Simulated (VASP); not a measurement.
# CaS (Fm-3m) in VASP: notebook

The runs below take CaS through single point, relaxation of cell and atoms, with PBE.

All numbers are computed with VASP 6.6.1; they aren't measurements. Logs are shortened: lines on timing, memory, paths and dates and some standing lists are left out, and cuts for length are marked.

## Step 1: The crystal as given

It takes space group Fm-3m (No. 225, cubic). The conventional cell has a = 5.712 Å, b = 5.712 Å, c = 5.712 Å, α = 90.00°, β = 90.00°, γ = 90.00°. Ca (site symmetry m-3m) has 6 S at 2.86 Å as nearest neighbours. Around S (site symmetry m-3m) lie 6 Ca at 2.86 Å.

The cell comes from a database or a generator and needn't be the stable form of this composition.

## Step 2: Single point, PBE (B interstitial, charge +3, atoms relaxed at the host's cell)

INCAR

```
ALGO = Fast
EDIFF = 1E-6
ENCUT = 520
GGA = PE
ISIF = 2
ISMEAR = 0
LASPH = T
LCHARG = F
LREAL = Auto
LWAVE = F
NBANDS = 152
NELECT = 256.0
NELM = 100
PREC = Accurate
SIGMA = 0.01
```

KPOINTS

```
Automatic mesh
0
Gamma
  2 2 2
  0.5 0.5 0.5
```

POSCAR

```
Ca16BS16
1.0
   -5.7117999145      5.7117999145      5.7117999145
    5.7117999145     -5.7117999145      5.7117999145
    5.7117999145      5.7117999145     -5.7117999145
Ca S B
16 16 1
Direct
    0.5062426107      0.5062426107      0.0093701587
    0.4906298413      0.7468724520      0.7468724520
    0.5062426107      0.0093701587      0.5062426107
    0.7531275480      0.2500000000     -0.0062426107
    0.5360114263      0.2500000000      0.2500000000
    0.7468724520      0.4906298413      0.7468724520
    0.7468724520      0.7468724520      0.4906298413
   -0.0360114263     -0.0360114263     -0.0360114263
    0.7531275480     -0.0062426107      0.2500000000
   -0.0062426107      0.2500000000      0.7531275480
    0.0093701587      0.5062426107      0.5062426107
    0.2500000000      0.7531275480     -0.0062426107
   -0.0062426107      0.7531275480      0.2500000000
    0.2500000000     -0.0062426107      0.7531275480
    0.2500000000      0.2500000000      0.5360114263
    0.2500000000      0.5360114263      0.2500000000
    0.5009070044      0.7598051611      0.2500000000
    0.5088981568     -0.0009070044     -0.0009070044
    0.5009070044      0.2500000000      0.7598051611
    0.7598051611      0.5009070044      0.2500000000
    0.4530351219      0.4530351219      0.4530351219
    0.7401948389      0.7401948389     -0.0088981568
    0.7401948389     -0.0088981568      0.7401948389
    0.0469648781      0.2500000000      0.2500000000
    0.7598051611      0.2500000000      0.5009070044
   -0.0009070044      0.5088981568     -0.0009070044
   -0.0088981568      0.7401948389      0.7401948389
    0.2500000000      0.0469648781      0.2500000000
   -0.0009070044     -0.0009070044      0.5088981568
    0.2500000000      0.2500000000      0.0469648781
    0.2500000000      0.5009070044      0.7598051611
    0.2500000000      0.7598051611      0.5009070044
    0.2500000000      0.2500000000      0.2500000000
```

Potentials or basis: VASP PAW PBE potentials, release 64 (Ca_sv, S, B).

Run with:

```sh
cat potpaw_PBE.64/Ca_sv/POTCAR potpaw_PBE.64/S/POTCAR potpaw_PBE.64/B/POTCAR > POTCAR
mpirun -np 1 vasp_std > vasp.out
```

OUTCAR:

```text
EDIFF = 1E-6
   ENCUT = 520
   GGA = PE
   ISIF = 2
   ISMEAR = 0
   LASPH = T
   LREAL = Auto
   NELECT = 256.0
   NELM = 100
   PREC = Accurate

 ion  position               nearest neighbor table
   1  0.506  0.506  0.009-  22 2.78  20 2.86  17 2.86  19 2.86  31 2.86
   2  0.491  0.747  0.747-  18 2.78  31 2.86  32 2.86  23 2.86  22 2.86
   3  0.506  0.009  0.506-  23 2.78  19 2.86  25 2.86  17 2.86  32 2.86
   4  0.753  0.250  0.994-  19 2.78  23 2.86  26 2.86  18 2.86  20 2.86
   5  0.536  0.250  0.250-  20 2.72  25 2.72  18 2.72  21 2.87  28 2.87  30 2.87
   6  0.747  0.491  0.747-  26 2.78  25 2.86  19 2.86  27 2.86  22 2.86
   7  0.747  0.747  0.491-  29 2.78  20 2.86  17 2.86  27 2.86  23 2.86
   8  0.964  0.964  0.964-  22 2.72  23 2.72  27 2.72  24 2.87  28 2.87  30 2.87
   9  0.753  0.994  0.250-  17 2.78  22 2.86  29 2.86  18 2.86  25 2.86
  10  0.994  0.250  0.753-  25 2.78  23 2.86  26 2.86  29 2.86  31 2.86
  11  0.009  0.506  0.506-  27 2.78  31 2.86  32 2.86  25 2.86  20 2.86
  12  0.250  0.753  0.994-  31 2.78  27 2.86  18 2.86  26 2.86  17 2.86
  13  0.994  0.753  0.250-  20 2.78  22 2.86  29 2.86  26 2.86  32 2.86
  14  0.250  0.994  0.753-  32 2.78  27 2.86  18 2.86  29 2.86  19 2.86
  15  0.250  0.250  0.536-  19 2.72  31 2.72  29 2.72  21 2.87  24 2.87  28 2.87
  16  0.250  0.536  0.250-  17 2.72  32 2.72  26 2.72  21 2.87  30 2.87  24 2.87
  17  0.501  0.760  0.250-  16 2.72   9 2.78   1 2.86   7 2.86  12 2.86   3 2.86
  18  0.509  0.999  0.999-   5 2.72   2 2.78  12 2.86  14 2.86   4 2.86   9 2.86
  19  0.501  0.250  0.760-  15 2.72   4 2.78   6 2.86   3 2.86  14 2.86   1 2.86
  20  0.760  0.501  0.250-   5 2.72  13 2.78   7 2.86   1 2.86  11 2.86   4 2.86
  21  0.453  0.453  0.453-  33 2.01  15 2.87  16 2.87   5 2.87
  22  0.740  0.740  0.991-   8 2.72   1 2.78   9 2.86  13 2.86   6 2.86   2 2.86
  23  0.740  0.991  0.740-   8 2.72   3 2.78   4 2.86  10 2.86   2 2.86   7 2.86
  24  0.047  0.250  0.250-  33 2.01  15 2.87  16 2.87   8 2.87
  25  0.760  0.250  0.501-   5 2.72  10 2.78   6 2.86   3 2.86   9 2.86  11 2.86
  26  0.999  0.509  0.999-  16 2.72   6 2.78  10 2.86   4 2.86  13 2.86  12 2.86
  27  0.991  0.740  0.740-   8 2.72  11 2.78  12 2.86  14 2.86   6 2.86   7 2.86
  28  0.250  0.047  0.250-  33 2.01   8 2.87  15 2.87   5 2.87
  29  0.999  0.999  0.509-  15 2.72   7 2.78  13 2.86   9 2.86  14 2.86  10 2.86
  30  0.250  0.250  0.047-  33 2.01   8 2.87  16 2.87   5 2.87
  31  0.250  0.501  0.760-  15 2.72  12 2.78   2 2.86  11 2.86  10 2.86   1 2.86
  32  0.250  0.760  0.501-  16 2.72  14 2.78   2 2.86  11 2.86   3 2.86  13 2.86
  33  0.250  0.250  0.250-  21 2.01  24 2.01  28 2.01  30 2.01

  LATTYP: Found a body centered cubic cell.
 ALAT       =    11.4235998290

  Lattice vectors:

 A1 = (  -5.7117999145,   5.7117999145,   5.7117999145)
 A2 = (   5.7117999145,  -5.7117999145,   5.7117999145)
 A3 = (   5.7117999145,   5.7117999145,  -5.7117999145)

Analysis of symmetry for initial positions (statically):
=====================================================================
 Subroutine PRICEL returns:
 Original cell was already a primitive cell.

 Routine SETGRP: Setting up the symmetry group for a
 body centered cubic supercell.

 Subroutine GETGRP returns: Found 24 space group operations
 (whereof  6 operations were pure point group operations)
 out of a pool of 48 trial point group operations.

The static configuration has the point symmetry C_3v.
 The point group associated with its full space group is T_d .

Analysis of symmetry for dynamics (positions and initial velocities):
=====================================================================
 Subroutine PRICEL returns:
 Original cell was already a primitive cell.

 Routine SETGRP: Setting up the symmetry group for a
 body centered cubic supercell.

 Subroutine GETGRP returns: Found 24 space group operations
 (whereof  6 operations were pure point group operations)
 out of a pool of 48 trial point group operations.

The dynamic configuration has the point symmetry C_3v.
 The point group associated with its full space group is T_d .

 Subroutine INISYM returns: Found 24 space group operations
 (whereof  6 operations are pure point group operations),
 and found     1 'primitive' translations

----------------------------------------------------------------------------------------

                                     Primitive cell

  volume of cell :     745.3821

  direct lattice vectors                    reciprocal lattice vectors
    -5.711799915  5.711799915  5.711799915     0.000000000  0.087538080  0.087538080
     5.711799915 -5.711799915  5.711799915     0.087538080  0.000000000  0.087538080
     5.711799915  5.711799915 -5.711799915     0.087538080  0.087538080  0.000000000

  length of vectors
     9.893127655  9.893127655  9.893127655     0.123797540  0.123797540  0.123797540

  position of ions in fractional coordinates (direct lattice)
     0.506242611  0.506242611  0.009370159
     0.490629841  0.746872452  0.746872452
     0.506242611  0.009370159  0.506242611
     0.753127548  0.250000000  0.993757389
     0.536011426  0.250000000  0.250000000
     0.746872452  0.490629841  0.746872452
[... 25 lines left out ...]
     0.250000000  0.759805161  0.500907004
     0.250000000  0.250000000  0.250000000

  ion indices of the primitive-cell ions
   primitive index   ion index
                 1           1
                 2           2
                 3           3
                 4           4
                 5           5
                 6           6
[... 25 lines left out ...]
                32          32
                33          33

----------------------------------------------------------------------------------------

 KPOINTS: Automatic mesh

Automatic generation of k-mesh.
 Grid dimensions read from file:
 generate k-points for:    2    2    2

 Generating k-lattice:

  Cartesian coordinates                     Fractional coordinates (reciprocal lattice)
     0.000000000  0.043769040  0.043769040     0.500000000  0.000000000  0.000000000
     0.043769040  0.000000000  0.043769040     0.000000000  0.500000000  0.000000000
     0.043769040  0.043769040  0.000000000     0.000000000  0.000000000  0.500000000

  Length of vectors
     0.061898770  0.061898770  0.061898770

  Shift w.r.t. Gamma in fractional coordinates (k-lattice)
     0.500000000  0.500000000  0.500000000

 Subroutine IBZKPT returns following result:
 ===========================================

 Found      2 irreducible k-points:

 Following reciprocal coordinates:
            Coordinates               Weight
  0.250000  0.250000  0.250000      2.000000
 -0.250000  0.250000  0.250000      6.000000
   k-points           NKPTS =      2   k-points in BZ     NKDIM =      2   number of bands    NBANDS=    152
   number of dos      NEDOS =    301   number of ions     NIONS =     33
   total plane-waves  NPLWV = 512000
   dimension x,y,z NGX =    80 NGY =   80 NGZ =   80
   dimension x,y,z NGXF=   160 NGYF=  160 NGZF=  160
   ions per type =              16  16   1
   NGX,Y,Z   is equivalent  to a cutoff of  13.44, 13.44, 13.44 a.u.
   NGXF,Y,Z  is equivalent  to a cutoff of  26.89, 26.89, 26.89 a.u.
 SYSTEM =  unknown system
   PREC   = accura    normal or accurate (medium, high low for compatibility)
   ISTART =      0    job   : 0-new  1-cont  2-samecut
   ICHARG =      2    charge: 1-file 2-atom 10-const
   ISPIN  =      1    spin polarized calculation?
   LNONCOLLINEAR =      F non collinear calculations
   LSORBIT =      F    spin-orbit coupling
   LASPH  =      T    aspherical Exc in radial PAW
   ENCUT  =  520.0 eV  38.22 Ry    6.18 a.u.  18.39 18.39 18.39*2*pi/ulx,y,z
   NELM   =    100;   NELMIN=  2; NELMDL= -5     # of ELM steps
   EDIFF  = 0.1E-05   stopping-criterion for ELM
   LREAL  =      T    real-space projection
   EDIFFG = 0.1E-04   stopping-criterion for IOM
   NSW    =      0    number of steps for IOM
   IBRION =     -1    ionic relax: 0-MD 1-quasi-New 2-CG
   NFREE  =      0    steps in history (QN), initial steepest desc. (CG)
   ISIF   =      2    stress and relaxation
   ISYM   =      2    0-nonsym 1-usesym 2-fastsym
   POTIM  = 0.5000    time-step for ionic-motion
   TEBEG  =    0.0;   TEEND  =   0.0 temperature during run
   PSTRESS=    0.0 pullay stress
   NELECT =     256.0000    total number of electrons
   NUPDOWN=      -1.0000    fix difference up-down
   EMIN   =  10.00;   EMAX   =-10.00  energy-range for DOS
   EFERMI =   0.00;   METHOD = LEGACY
   ISMEAR =     0;   SIGMA  =   0.01  broadening in eV -4-tet -1-fermi 0-gaus
   EFERMI_NEDOS =   21; number of points for ismear=-14 and -15
   IALGO  =     68    algorithm
   IMIX   =      4    mixing-type and parameters
     AMIX     =   0.40;   BMIX     =  1.00
     AMIX_MAG =   1.60;   BMIX_MAG =  1.00
  volume/ion in A,a.u.               =      22.59       152.43
  Fermi-wavevector in a.u.,A,eV,Ry     =   1.146468  2.166510 17.883338  1.314388
  Thomas-Fermi vector in A             =   2.283152
   LORBIT       =      0    0 simple, 1 ext, 2 COOP (PROOUT), +10 PAW based schemes
   GGA     = PE    functional components
   LHFCALC =     F    Hartree Fock is set to
   AEXX    =    0.0000 exact exchange contribution
   IVDW    =     0    specifies the selected vdW correction
   LEPSILON=     F    determine dielectric tensor
   LRPA    =     F    only Hartree local field effects (RPA)
 non-spin polarized calculation
 RMM-DIIS sequential band-by-band and
 Gauss-broadening in eV      SIGMA  =   0.01
  energy-cutoff  :      520.00
  volume of cell :      745.38
 maximum number of plane-waves:     20033
 NGX is ok and might be reduce to    80
   NGX = 37   NGY = 37   NGZ = 37

 number of electron     256.0000004 magnetization

 Free energy of the ion-electron system (eV)
  ---------------------------------------------------
  ext. energy  EPLUGINS =         0.00000000
  ---------------------------------------------------
  free energy    TOTEN  =      -182.16414046 eV

  energy without entropy =     -182.16414046  energy(sigma->0) =     -182.16414046

 E-fermi :   2.6057     XC(G=0):  -9.2316

 val. band max:        2.5000638393   @ k =  -0.2500   0.2500   0.2500
 cond. band min:       5.3846225755   @ k =  -0.2500   0.2500   0.2500
 fundamental gap:      2.8845587362
 Fermi energy:         2.6057463703

 k-point     1 :       0.2500    0.2500    0.2500
  band No.  band energies     occupation
      1     -36.4118      2.00000
      2     -36.4118      2.00000
      3     -36.4118      2.00000
      4     -36.4071      2.00000
      5     -36.4052      2.00000
      6     -36.4052      2.00000
[... 132 lines left out ...]
    139       6.9541      0.00000
    140       6.9541      0.00000

 k-point     2 :      -0.2500    0.2500    0.2500
  band No.  band energies     occupation
      1     -36.4139      2.00000
      2     -36.4106      2.00000
      3     -36.4088      2.00000
      4     -36.4075      2.00000
      5     -36.4075      2.00000
      6     -36.4058      2.00000
[... 132 lines left out ...]
    139       6.8639      0.00000
    140       7.2242      0.00000
 [bands above 140 left out]

------------------------ aborting loop because EDIFF is reached ----------------------------------------

  FORCE on cell =-STRESS in cart. coord.  units (eV):
  Direction    XX          YY          ZZ          XY          YZ          ZX
  --------------------------------------------------------------------------------------
  -------------------------------------------------------------------------------------
  Total      -16.1753649    -16.1753649    -16.1753649      0.0000000     -0.0000000      0.0000000
  in kB      -34.7684812    -34.7684812    -34.7684812      0.0000000     -0.0000000      0.0000000
  external PRESSURE =     -34.7684812 kB  Pullay stress =       0.0000000 kB

 VOLUME and BASIS-vectors are now :
 -----------------------------------------------------------------------------
  energy-cutoff  :      520.00
  volume of cell :      745.38
      direct lattice vectors                 reciprocal lattice vectors
    -5.711799915  5.711799915  5.711799915     0.000000000  0.087538080  0.087538080
     5.711799915 -5.711799915  5.711799915     0.087538080  0.000000000  0.087538080
     5.711799915  5.711799915 -5.711799915     0.087538080  0.087538080  0.000000000

 POSITION                                       TOTAL-FORCE (eV/Angst)
 -----------------------------------------------------------------------------------
      0.05352      0.05352      5.72959        -0.000118     -0.000118     -0.008416
      5.72959      2.80238      2.80238        -0.008416      0.000118      0.000118
      0.05352      5.72959      0.05352        -0.000118     -0.008416     -0.000118
      2.80238      8.54991      0.05352         0.000118      0.008416     -0.000118
     -0.20569      3.06159      3.06159         0.008415     -0.008415     -0.008415
      2.80238      5.72959      2.80238         0.000118     -0.008416      0.000118
[... 25 lines left out ...]
      5.77299     -0.05082      2.90672         0.008276     -0.004154      0.004154
      1.42795      1.42795      1.42795        -0.000000      0.000000      0.000000
 -----------------------------------------------------------------------------------
    total drift:                                0.000001      0.000001      0.000001

  FREE ENERGIE OF THE ION-ELECTRON SYSTEM (eV)
  ---------------------------------------------------
  free  energy   TOTEN  =      -182.1641404635 eV

  energy  without entropy=     -182.1641404635  energy(sigma->0) =     -182.16414046
```

Wall time 13 min (1 thread of Intel Xeon 6975P-C (Granite Rapids), shared host); peak memory 1.1 GiB.

What came out:

```yaml
Free_energy: -182.1641 eV
Largest_force: 0.019 eV/Å
Band_gap_on_the_k_mesh: 2.88 eV, direct
```

Forces on the atoms (eV/Å):
```
Ca   0.000  0.000 -0.008
Ca  -0.008  0.000  0.000
Ca   0.000 -0.008  0.000
Ca   0.000  0.008  0.000
Ca   0.008 -0.008 -0.008
Ca   0.000 -0.008  0.000
Ca   0.000  0.000 -0.008
Ca   0.008  0.008  0.008
Ca   0.000  0.000  0.008
Ca   0.000  0.008  0.000
Ca  -0.008  0.000  0.000
Ca   0.008  0.000  0.000
Ca   0.000  0.000  0.008
Ca   0.008  0.000  0.000
Ca  -0.008 -0.008  0.008
Ca  -0.008  0.008 -0.008
S    0.004 -0.004  0.008
S   -0.008  0.004  0.004
S    0.004  0.008 -0.004
S   -0.004  0.004  0.008
S   -0.011 -0.011 -0.011
S   -0.004 -0.004 -0.008
S   -0.004 -0.008 -0.004
S   -0.011  0.011  0.011
S   -0.004  0.008  0.004
S    0.004 -0.008  0.004
S   -0.008 -0.004 -0.004
S    0.011 -0.011  0.011
S    0.004  0.004 -0.008
S    0.011  0.011 -0.011
S    0.008  0.004 -0.004
S    0.008 -0.004  0.004
B    0.000  0.000  0.000
```

Levels at points of the mesh, in eV from the valence-band top:
```
           k point  band 125  band 126  band 127  band 128  band 129  band 130  band 131  band 132
(0.25, 0.25, 0.25)     -0.39     -0.27     -0.27     -0.27      3.36      3.36      3.36      3.51
```

Caveat: the cell carries a net charge on a neutralising background, which shifts energy and pressure; the cell is charged against a uniform background, so pressure and absolute levels hang on convention.

[end of part 1 of 2]
